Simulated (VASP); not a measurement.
# TiCo: fixed spin moments, part 2 of 3

Aim: the energy of TiCo as a function of its total moment. The start is a computed cell from the Materials Project.

VASP 6.6.1, plane waves and PAW; the level of theory is named at each step.

Still holding for the runs below: The k-mesh is coarse for a metal.

So far: The structure; Free moment.

## Step 3: Fixed spin moment, fixed moment 0

This step: LDA, DFT+U (Co d 4 eV), zero-moment start; plane waves and PAW (Co, Ti_sv) (VASP 6.6.1).

NUPDOWN fixes the difference of up and down electrons.

INCAR reads:

```
SYSTEM = TiCo
PREC = Accurate
ENCUT = 350
EDIFF = 1E-06
NELM = 150
ISMEAR = 1
SIGMA = 0.05
LREAL = .FALSE.
ALGO = Normal
GGA = CA
NBANDS = 19
ISPIN = 2
MAGMOM = 0 0
LDAU = .TRUE.
LDAUTYPE = 2
LDAUL = 2 -1
LDAUU = 4 0
LDAUJ = 0 0
LDAUPRINT = 1
LASPH = .TRUE.
LMAXMIX = 4
LORBIT = 11
LWAVE = .FALSE.
LCHARG = .FALSE.
AMIX = 0.2
BMIX = 1E-04
AMIX_MAG = 0.8
BMIX_MAG = 1E-04
NUPDOWN = 0
```

POSCAR reads:

```
TiCo
1.0
    2.9861109900      0.0000000000      0.0000000000
    0.0000000000      2.9861109900      0.0000000000
    0.0000000000      0.0000000000      2.9861109900
Co Ti
1 1
Direct
    0.5000000000      0.5000000000      0.5000000000
    0.0000000000      0.0000000000      0.0000000000
```

KPOINTS reads:

```
Automatic mesh
0
Gamma
8 8 8
0 0 0
```

Potentials, in the order of the species: Co and Ti_sv (LDA family, release 64).

Command:

```sh
> mpirun -np 1 vasp_std
```

Output:

```text
[... set-up lines as in an earlier step ...]
 entering main loop
       N       E                     dE             d eps       ncg     rms          rms(c)
DAV:   1     0.136225026943E+03    0.13623E+03   -0.78166E+03  2732   0.106E+03
DAV:   2    -0.903286696127E+01   -0.14526E+03   -0.13994E+03  2689   0.286E+02
DAV:   3    -0.160643451892E+02   -0.70315E+01   -0.69465E+01  3080   0.743E+01
DAV:   4    -0.162721828440E+02   -0.20784E+00   -0.20732E+00  3287   0.114E+01
DAV:   5    -0.162777937322E+02   -0.56109E-02   -0.56103E-02  3109   0.164E+00    0.116E+01
DAV:   6    -0.146268745271E+02    0.16509E+01   -0.39216E+00  3486   0.192E+01    0.996E+00
DAV:   7    -0.142463143078E+02    0.38056E+00   -0.41826E+00  2891   0.209E+01    0.572E+00
DAV:   8    -0.137809425132E+02    0.46537E+00   -0.19612E+00  3344   0.133E+01    0.259E+00
DAV:   9    -0.138569446763E+02   -0.76002E-01   -0.74395E-01  3376   0.964E+00    0.253E+00
DAV:  10    -0.137725017291E+02    0.84443E-01   -0.29607E-01  3513   0.456E+00    0.336E-01
DAV:  11    -0.137730971710E+02   -0.59544E-03   -0.10600E-02  3018   0.887E-01    0.273E-01
DAV:  12    -0.137745080210E+02   -0.14109E-02   -0.14937E-03  3409   0.358E-01    0.192E-01
DAV:  13    -0.137748231975E+02   -0.31518E-03   -0.25891E-03  3356   0.496E-01    0.673E-02
DAV:  14    -0.137748273611E+02   -0.41636E-05   -0.11360E-04  3017   0.101E-01    0.439E-02
DAV:  15    -0.137748549572E+02   -0.27596E-04   -0.59801E-05  3827   0.398E-02    0.311E-02
DAV:  16    -0.137748536389E+02    0.13182E-05   -0.34328E-05  3650   0.537E-02    0.726E-03
DAV:  17    -0.137748546333E+02   -0.99433E-06   -0.34856E-06  2505   0.205E-02
   1 F= -.13774855E+02 E0= -.13774770E+02  d E =-.253906E-03  mag=    -0.0000
```

It took 9 s on 1 MPI rank of Intel Xeon 6975P-C (Granite Rapids), shared host; peak memory 0.12 GiB.

OUTCAR, selected parts (step 3):

```text
The static configuration has the point symmetry O_h .

 Found     35 irreducible k-points:

   NELECT =      21.0000    total number of electrons

atom =   1  type =  1  l = 2

 onsite density matrix

spin component  1

  0.8155  0.0000 -0.0000  0.0000 -0.0000
  0.0000  0.8155  0.0000 -0.0000 -0.0000
 -0.0000  0.0000  0.6599 -0.0000 -0.0000
  0.0000 -0.0000 -0.0000  0.8155 -0.0000
 -0.0000 -0.0000 -0.0000 -0.0000  0.6599

spin component  2

  0.8154  0.0000 -0.0000  0.0000 -0.0000
  0.0000  0.8154  0.0000 -0.0000 -0.0000
 -0.0000  0.0000  0.6598 -0.0000 -0.0000
  0.0000 -0.0000 -0.0000  0.8154 -0.0000
 -0.0000 -0.0000 -0.0000 -0.0000  0.6598

 occupancies and eigenvectors

  o =  0.6598  v =  0.0000  0.0000  0.0000  0.0000  0.0000  0.0000  0.0000  0.0024  0.0000  1.0000      0.0000  0.0000  0.0000  0.0000  0.0000  0.0000  0.0000  0.0000  0.0000  0.0000
  o =  0.6598  v =  0.0000  0.0000  0.0000  0.0000  0.0000  0.0000  0.0000  1.0000  0.0000 -0.0024      0.0000  0.0000  0.0000  0.0000  0.0000  0.0000  0.0000  0.0000  0.0000  0.0000
  o =  0.6599  v =  0.0000  0.0000 -0.0002  0.0000  1.0000  0.0000  0.0000  0.0000  0.0000  0.0000      0.0000  0.0000  0.0000  0.0000  0.0000  0.0000  0.0000  0.0000  0.0000  0.0000
  o =  0.6599  v =  0.0000 -0.0000  1.0000 -0.0000  0.0002  0.0000  0.0000  0.0000  0.0000  0.0000      0.0000  0.0000  0.0000  0.0000  0.0000  0.0000  0.0000  0.0000  0.0000  0.0000
  o =  0.8154  v =  0.0000  0.0000  0.0000  0.0000  0.0000  0.0000 -0.1398 -0.0000  0.9902  0.0000      0.0000  0.0000  0.0000  0.0000  0.0000  0.0000  0.0000  0.0000  0.0000  0.0000
  o =  0.8154  v =  0.0000  0.0000  0.0000  0.0000  0.0000  0.0000  0.9902 -0.0000  0.1398 -0.0000      0.0000  0.0000  0.0000  0.0000  0.0000  0.0000  0.0000  0.0000  0.0000  0.0000
  o =  0.8154  v =  0.0000  0.0000  0.0000  0.0000  0.0000  1.0000  0.0000  0.0000  0.0000  0.0000      0.0000  0.0000  0.0000  0.0000  0.0000  0.0000  0.0000  0.0000  0.0000  0.0000
  o =  0.8155  v =  0.0000  0.9758  0.0000  0.2185 -0.0000  0.0000  0.0000  0.0000  0.0000  0.0000      0.0000  0.0000  0.0000  0.0000  0.0000  0.0000  0.0000  0.0000  0.0000  0.0000
  o =  0.8155  v =  0.0000 -0.2185  0.0000  0.9758  0.0000  0.0000  0.0000  0.0000  0.0000  0.0000      0.0000  0.0000  0.0000  0.0000  0.0000  0.0000  0.0000  0.0000  0.0000  0.0000
  o =  0.8155  v =  1.0000  0.0000  0.0000  0.0000  0.0000  0.0000  0.0000  0.0000  0.0000  0.0000      0.0000  0.0000  0.0000  0.0000  0.0000  0.0000  0.0000  0.0000  0.0000  0.0000

 E-fermi :   9.5154

 spin component 1
 k-point     1 :       0.0000    0.0000    0.0000
  band No.  band energies     occupation
    ...
      6       5.7533      1.00000
      7       5.7533      1.00000
      8       7.6048      1.00000
      9       7.6048      1.00000
     10       7.6048      1.00000
     11      10.2417     -0.00000
     12      10.2417     -0.00000
     13      12.0464      0.00000
     14      12.0464      0.00000
     15      12.0464      0.00000
    ...

 k-point     2 :       0.1250    0.0000    0.0000
  band No.  band energies     occupation
    ...
      6       5.8925      1.00000
      7       5.8968      1.00000
      8       7.5834      1.00000
      9       7.5834      1.00000
     10       7.6566      1.00000
     11      10.0818     -0.00000
     12      10.3020     -0.00000
     13      11.6755      0.00000
     14      11.6755      0.00000
     15      11.9837      0.00000
    ...

 k-point     3 :       0.2500    0.0000    0.0000
  band No.  band energies     occupation
    ...
      6       6.2135      1.00000
      7       6.2880      1.00000
      8       7.5399      1.00000
      9       7.5399      1.00000
     10       7.7878      1.00000
     11       9.6342     -0.00194
     12      10.3698     -0.00000
     13      10.9319      0.00000
     14      10.9319      0.00000
     15      11.8253      0.00000
    ...

 k-point     4 :       0.3750    0.0000    0.0000
  band No.  band energies     occupation
    ...
      7       6.8447      1.00000
      8       7.5115      1.00000
      9       7.5115      1.00000
     10       7.9306      1.00000
     11       9.0207      1.00000
     12      10.0925     -0.00000
     13      10.3096     -0.00000
     14      10.3096     -0.00000
     15      11.6556      0.00000
     16      13.6139      0.00000
    ...

  Total       -3.3205228     -3.3205228     -3.3205228     -0.0000000     -0.0000000      0.0000000
  in kB     -199.8017155   -199.8017155   -199.8017155     -0.0000000     -0.0000000      0.0000000
  external PRESSURE =    -199.8017155 kB  Pullay stress =       0.0000000 kB

  FREE ENERGIE OF THE ION-ELECTRON SYSTEM (eV)
  ---------------------------------------------------
  free  energy   TOTEN  =       -13.7748546333 eV

  energy  without entropy=      -13.7746007275  energy(sigma->0) =      -13.77477000

 total charge
# of ion       s       p       d       tot
------------------------------------------
    1        0.513   0.416   7.499   8.428
    2        2.241   6.169   1.848  10.259
--------------------------------------------------
tot          2.754   6.585   9.347  18.686

 magnetization (x)
# of ion       s       p       d       tot
------------------------------------------
    1        0.000  -0.000   0.000   0.000
    2       -0.000  -0.000  -0.000  -0.000
--------------------------------------------------
tot          0.000  -0.000   0.000   0.000

[... 9 parts as in an earlier step ...]

[... 9 further parts left out ...]
```

This run allows spin, but its moments start at zero, where symmetry between the spins tends to hold them, although Co can carry a moment. Its electron count is odd, so without a moment it is a metal by construction. A U on the itinerant d states of such a compound is hard to justify; it moves the bands at the Fermi level.

Numbers from this step:

| Property | Result |
| --- | --- |
| free energy (TOTEN) | -13.77 eV |
| energy at zero smearing | -13.77 eV |

The spin moment in the PAW sphere vanishes on all atoms.

Energy at zero smearing: -13.77477 eV.

## Step 4: Fixed spin moment, fixed moment 0.22

This step: LDA, DFT+U (Co d 4 eV), spin-polarised, total moment fixed; plane waves and PAW (Co, Ti_sv) (VASP 6.6.1).

INCAR, as its differences from that of step 3:

```diff
@@ -12,3 +12,3 @@
 ISPIN = 2
-MAGMOM = 0 0
+MAGMOM = 0.22 0
 LDAU = .TRUE.
@@ -28,2 +28,2 @@
 BMIX_MAG = 1E-04
-NUPDOWN = 0
+NUPDOWN = 0.22
```

POSCAR is that of step 3.

KPOINTS is that of step 3.

Command:

```sh
> mpirun -np 1 vasp_std
```

Output:

```text
[... set-up lines as in an earlier step ...]
 entering main loop
       N       E                     dE             d eps       ncg     rms          rms(c)
DAV:   1     0.136215633519E+03    0.13622E+03   -0.78156E+03  2732   0.106E+03
DAV:   2    -0.902431558417E+01   -0.14524E+03   -0.14001E+03  2689   0.286E+02
DAV:   3    -0.160527538164E+02   -0.70284E+01   -0.69432E+01  3074   0.742E+01
DAV:   4    -0.162624210876E+02   -0.20967E+00   -0.20901E+00  3284   0.114E+01
DAV:   5    -0.162681263975E+02   -0.57053E-02   -0.57046E-02  3109   0.165E+00    0.116E+01
DAV:   6    -0.146466281410E+02    0.16215E+01   -0.44115E+00  3475   0.193E+01    0.102E+01
DAV:   7    -0.142665179217E+02    0.38011E+00   -0.42202E+00  2894   0.211E+01    0.591E+00
DAV:   8    -0.138098460518E+02    0.45667E+00   -0.23822E+00  3325   0.134E+01    0.304E+00
DAV:   9    -0.138451814435E+02   -0.35335E-01   -0.50536E-01  3487   0.805E+00    0.182E+00
DAV:  10    -0.139005142712E+02   -0.55333E-01   -0.49237E-01  3606   0.412E+00    0.223E+00
DAV:  11    -0.138906175992E+02    0.98967E-02   -0.97764E-03  3315   0.870E-01    0.215E+00
DAV:  12    -0.138301652363E+02    0.60452E-01   -0.26447E-01  3713   0.275E+00    0.168E+00
DAV:  13    -0.137583442416E+02    0.71821E-01   -0.21287E+00  4139   0.841E+00    0.294E+00
DAV:  14    -0.137582249070E+02    0.11933E-03   -0.33228E-02  2849   0.126E+00    0.277E+00
DAV:  15    -0.137588304095E+02   -0.60550E-03   -0.37310E-03  3970   0.395E-01    0.278E+00
DAV:  16    -0.137676278998E+02   -0.87975E-02   -0.31502E-02  4059   0.115E+00    0.322E+00
DAV:  17    -0.137573146383E+02    0.10313E-01   -0.29165E-02  3875   0.109E+00    0.265E+00
DAV:  18    -0.137568047327E+02    0.50991E-03   -0.46694E-04  3403   0.151E-01    0.260E+00
DAV:  19    -0.137873759421E+02   -0.30571E-01   -0.59538E-01  3800   0.456E+00    0.368E+00
DAV:  20    -0.137947693753E+02   -0.73934E-02   -0.95178E-03  2885   0.645E-01    0.384E+00
DAV:  21    -0.137957194456E+02   -0.95007E-03   -0.14395E-04  3674   0.752E-02    0.388E+00
DAV:  22    -0.137949466771E+02    0.77277E-03   -0.20239E-03  3679   0.307E-01    0.390E+00
DAV:  23    -0.137806922391E+02    0.14254E-01   -0.13566E-02  4084   0.736E-01    0.352E+00
DAV:  24    -0.137502697786E+02    0.30422E-01   -0.53381E-02  4132   0.134E+00    0.236E+00
DAV:  25    -0.137702886753E+02   -0.20019E-01   -0.65460E-02  3875   0.170E+00    0.323E+00
DAV:  26    -0.138068454758E+02   -0.36557E-01   -0.18194E-02  3526   0.108E+00    0.403E+00
DAV:  27    -0.137454044598E+02    0.61441E-01   -0.55835E-01  3917   0.432E+00    0.115E+00
DAV:  28    -0.137403328359E+02    0.50716E-02   -0.38807E-02  3710   0.132E+00    0.785E-01
DAV:  29    -0.137414340748E+02   -0.11012E-02   -0.51070E-02  3933   0.137E+00    0.485E-01
DAV:  30    -0.137417673179E+02   -0.33324E-03   -0.24476E-03  3536   0.410E-01    0.501E-01
[...]
DAV:  43    -0.137394115019E+02    0.69056E-04   -0.22912E-05  2218   0.325E-02    0.130E-01
DAV:  44    -0.137390145189E+02    0.39698E-03   -0.85946E-04  3981   0.172E-01    0.115E-01
DAV:  45    -0.137388310499E+02    0.18347E-03   -0.28755E-04  4153   0.991E-02    0.958E-02
DAV:  46    -0.137385487263E+02    0.28232E-03   -0.13664E-03  4110   0.283E-01    0.443E-02
DAV:  47    -0.137385508218E+02   -0.20956E-05   -0.12090E-03  3985   0.242E-01    0.481E-02
DAV:  48    -0.137385490666E+02    0.17553E-05   -0.47063E-04  3931   0.149E-01    0.561E-02
DAV:  49    -0.137385865390E+02   -0.37472E-04   -0.99593E-04  3832   0.195E-01    0.410E-02
DAV:  50    -0.137385536363E+02    0.32903E-04   -0.10221E-04  3809   0.754E-02    0.261E-02
DAV:  51    -0.137385333799E+02    0.20256E-04   -0.38117E-04  3996   0.123E-01    0.142E-02
DAV:  52    -0.137385346498E+02   -0.12699E-05   -0.61767E-06  2719   0.187E-02    0.746E-03
DAV:  53    -0.137385334710E+02    0.11788E-05   -0.32327E-06  1411   0.111E-02    0.437E-03
DAV:  54    -0.137385334314E+02    0.39567E-07   -0.26529E-07  1345   0.325E-03
   1 F= -.13738533E+02 E0= -.13738316E+02  d E =-.653107E-03  mag=     0.2200
```

Run time: 29 s. Hardware: 1 MPI rank; peak memory 0.13 GiB.

Parts of OUTCAR (step 4):

```text
The static configuration has the point symmetry O_h .

 Found     35 irreducible k-points:

   NELECT =      21.0000    total number of electrons

atom =   1  type =  1  l = 2

 onsite density matrix

spin component  1

  0.8086 -0.0000  0.0000 -0.0000 -0.0000
 -0.0000  0.8086 -0.0000 -0.0000 -0.0000
  0.0000 -0.0000  0.5441 -0.0000  0.0000
 -0.0000 -0.0000 -0.0000  0.8086 -0.0000
 -0.0000 -0.0000  0.0000 -0.0000  0.5441

spin component  2

  0.8350 -0.0000  0.0000 -0.0000 -0.0000
 -0.0000  0.8350 -0.0000 -0.0000 -0.0000
  0.0000 -0.0000  0.7509  0.0000  0.0000
 -0.0000 -0.0000  0.0000  0.8350  0.0000
 -0.0000 -0.0000  0.0000  0.0000  0.7509

 occupancies and eigenvectors

  o =  0.5441  v =  0.0000 -0.0000  1.0000  0.0000 -0.0022  0.0000  0.0000  0.0000  0.0000  0.0000      0.0000  0.0000  0.0000  0.0000  0.0000  0.0000  0.0000  0.0000  0.0000  0.0000
  o =  0.5441  v =  0.0000  0.0000  0.0022 -0.0000  1.0000  0.0000  0.0000  0.0000  0.0000  0.0000      0.0000  0.0000  0.0000  0.0000  0.0000  0.0000  0.0000  0.0000  0.0000  0.0000
  o =  0.7509  v =  0.0000  0.0000  0.0000  0.0000  0.0000  0.0000  0.0000  1.0000 -0.0000  0.0003      0.0000  0.0000  0.0000  0.0000  0.0000  0.0000  0.0000  0.0000  0.0000  0.0000
  o =  0.7509  v =  0.0000  0.0000  0.0000  0.0000  0.0000  0.0000  0.0000  0.0003 -0.0000 -1.0000      0.0000  0.0000  0.0000  0.0000  0.0000  0.0000  0.0000  0.0000  0.0000  0.0000
  o =  0.8086  v =  1.0000  0.0000  0.0000  0.0000  0.0000  0.0000  0.0000  0.0000  0.0000  0.0000      0.0000  0.0000  0.0000  0.0000  0.0000  0.0000  0.0000  0.0000  0.0000  0.0000
  o =  0.8086  v =  0.0000 -0.8753 -0.0000 -0.4836  0.0000  0.0000  0.0000  0.0000  0.0000  0.0000      0.0000  0.0000  0.0000  0.0000  0.0000  0.0000  0.0000  0.0000  0.0000  0.0000
  o =  0.8086  v =  0.0000 -0.4836 -0.0000  0.8753  0.0000  0.0000  0.0000  0.0000  0.0000  0.0000      0.0000  0.0000  0.0000  0.0000  0.0000  0.0000  0.0000  0.0000  0.0000  0.0000
  o =  0.8350  v =  0.0000  0.0000  0.0000  0.0000  0.0000  1.0000  0.0000  0.0000  0.0000  0.0000      0.0000  0.0000  0.0000  0.0000  0.0000  0.0000  0.0000  0.0000  0.0000  0.0000
  o =  0.8350  v =  0.0000  0.0000  0.0000  0.0000  0.0000  0.0000  0.6028  0.0000  0.7979 -0.0000      0.0000  0.0000  0.0000  0.0000  0.0000  0.0000  0.0000  0.0000  0.0000  0.0000
  o =  0.8350  v =  0.0000  0.0000  0.0000  0.0000  0.0000  0.0000 -0.7979  0.0000  0.6028 -0.0000      0.0000  0.0000  0.0000  0.0000  0.0000  0.0000  0.0000  0.0000  0.0000  0.0000

 E-fermi :   9.2509

 spin component 1
 k-point     1 :       0.0000    0.0000    0.0000
  band No.  band energies     occupation
    ...
      6       6.0016      1.00000
      7       6.0016      1.00000
      8       7.7304      1.00000
      9       7.7304      1.00000
     10       7.7304      1.00000
     11      10.4730     -0.00000
     12      10.4730     -0.00000
     13      11.9823      0.00000
     14      11.9823      0.00000
     15      11.9823      0.00000
    ...

 k-point     2 :       0.1250    0.0000    0.0000
  band No.  band energies     occupation
    ...
      6       6.1442      1.00000
      7       6.1510      1.00000
      8       7.7100      1.00000
      9       7.7100      1.00000
     10       7.7859      1.00000
     11      10.2959     -0.00000
     12      10.5385     -0.00000
     13      11.6052      0.00000
     14      11.6052      0.00000
     15      11.9153      0.00000
    ...

 k-point     3 :       0.2500    0.0000    0.0000
  band No.  band energies     occupation
    ...
      7       6.5834      1.00000
      8       7.6705      1.00000
      9       7.6705      1.00000
     10       7.9276      1.00000
     11       9.7944      1.00490
     12      10.6476     -0.00000
     13      10.8489     -0.00000
     14      10.8489     -0.00000
     15      11.7450      0.00000
     16      15.0211      0.00000
    ...

 k-point     4 :       0.3750    0.0000    0.0000
  band No.  band energies     occupation
    ...
      7       7.2371      1.00000
      8       7.6496      1.00000
      9       7.6496      1.00000
     10       8.0836      1.00000
     11       9.0667      1.00000
     12      10.2129     -0.00000
     13      10.2129     -0.00000
     14      10.5151     -0.00000
     15      11.5607      0.00000
     16      13.4991      0.00000
    ...

  Total       -2.9483738     -2.9483738     -2.9483738     -0.0000000      0.0000000      0.0000000
  in kB     -177.4088527   -177.4088527   -177.4088527     -0.0000000      0.0000000      0.0000000
  external PRESSURE =    -177.4088527 kB  Pullay stress =       0.0000000 kB

  FREE ENERGIE OF THE ION-ELECTRON SYSTEM (eV)
  ---------------------------------------------------
  free  energy   TOTEN  =       -13.7385334314 eV

  energy  without entropy=      -13.7378803245  energy(sigma->0) =      -13.73831573

 total charge
# of ion       s       p       d       tot
------------------------------------------
    1        0.515   0.418   7.490   8.422
    2        2.239   6.170   1.859  10.267
--------------------------------------------------
tot          2.754   6.588   9.348  18.690

 magnetization (x)
# of ion       s       p       d       tot
------------------------------------------
    1       -0.007   0.048  -0.493  -0.452
    2        0.009   0.029   0.453   0.491
--------------------------------------------------
tot          0.002   0.078  -0.040   0.039

[... 9 parts as in an earlier step ...]

[... 9 further parts left out ...]
```

The magnetic state follows from one typed start and may not be the lowest.

This step gave:

```
electronic cycles                                 : 54
free energy (TOTEN)                               : -13.74 eV
energy at zero smearing                           : -13.74 eV
moment of the cell, from the last line of the log : 0.22 μB
```

Spin moment in the PAW sphere by atom:

```csv
atom,spin moment in the PAW sphere (μB)
Co1,-0.452
Ti2,0.491
```

Energy at zero smearing: -13.73832 eV.

## Step 5: Fixed spin moment, fixed moment 0.44

INCAR, as its differences from that of step 4:

```diff
@@ -12,3 +12,3 @@
 ISPIN = 2
-MAGMOM = 0.22 0
+MAGMOM = 0.44 0
 LDAU = .TRUE.
@@ -28,2 +28,2 @@
 BMIX_MAG = 1E-04
-NUPDOWN = 0.22
+NUPDOWN = 0.44
```

POSCAR is that of step 4.

KPOINTS is that of step 4.

Command:

```sh
> mpirun -np 1 vasp_std
```

Output:

```text
[... set-up lines as in an earlier step ...]
 entering main loop
       N       E                     dE             d eps       ncg     rms          rms(c)
DAV:   1     0.136217470907E+03    0.13622E+03   -0.78148E+03  2732   0.106E+03
DAV:   2    -0.897778141238E+01   -0.14520E+03   -0.13996E+03  2692   0.286E+02
DAV:   3    -0.160233836835E+02   -0.70456E+01   -0.69515E+01  3077   0.742E+01
DAV:   4    -0.162344662925E+02   -0.21108E+00   -0.21048E+00  3271   0.114E+01
[...]
DAV:  16    -0.141400434448E+02   -0.37637E-04   -0.59678E-05  3269   0.820E-02    0.394E-02
DAV:  17    -0.141400400324E+02    0.34124E-05   -0.97787E-06  3348   0.298E-02    0.209E-02
DAV:  18    -0.141400390403E+02    0.99210E-06   -0.92904E-06  3506   0.312E-02
   1 F= -.14140039E+02 E0= -.14139886E+02  d E =-.458164E-03  mag=     0.4400
```

The job ended after 9.6 s (1 MPI rank; peak memory 0.13 GiB).

Parts of OUTCAR (step 5):

```text
  Total       -1.5730217     -1.5730217     -1.5730217      0.0000000      0.0000000      0.0000000
  in kB      -94.6514878    -94.6514878    -94.6514878      0.0000000      0.0000000      0.0000000
  external PRESSURE =     -94.6514878 kB  Pullay stress =       0.0000000 kB

  FREE ENERGIE OF THE ION-ELECTRON SYSTEM (eV)
  ---------------------------------------------------
  free  energy   TOTEN  =       -14.1400390403 eV

  energy  without entropy=      -14.1395808759  energy(sigma->0) =      -14.13988632

 magnetization (x)
# of ion       s       p       d       tot
------------------------------------------
    1        0.026  -0.068   1.409   1.366
    2       -0.012  -0.048  -0.594  -0.654
--------------------------------------------------
tot          0.013  -0.116   0.815   0.712

[... 3 parts as in an earlier step ...]

[... 1 further part left out ...]
[key lines of the parts left out:]
E-fermi :  10.1101
```

Energy at zero smearing: -14.13989 eV.

The run ends at a pressure of -9.47 GPa.

(Continued in part 3 of 3.)

[Lines on the potential files, build, host, timing and source positions are cut from VASP's logs without a mark.]

[Logs are printed without paths, hosts, clocks, repeated set-up lines and the standing remarks that a program may print on its own settings, such as how far it seeks lower states.]

[Hosts, paths, dates, database ids (printed as entryN), source tags and the programs' standing remarks are cut or masked in the printed files.]

[Runs that stopped without an error message from VASP are left out.]

[In band tables of VASP the shares of atoms and orbitals are scaled to a sum of 1 inside the atoms' spheres.]
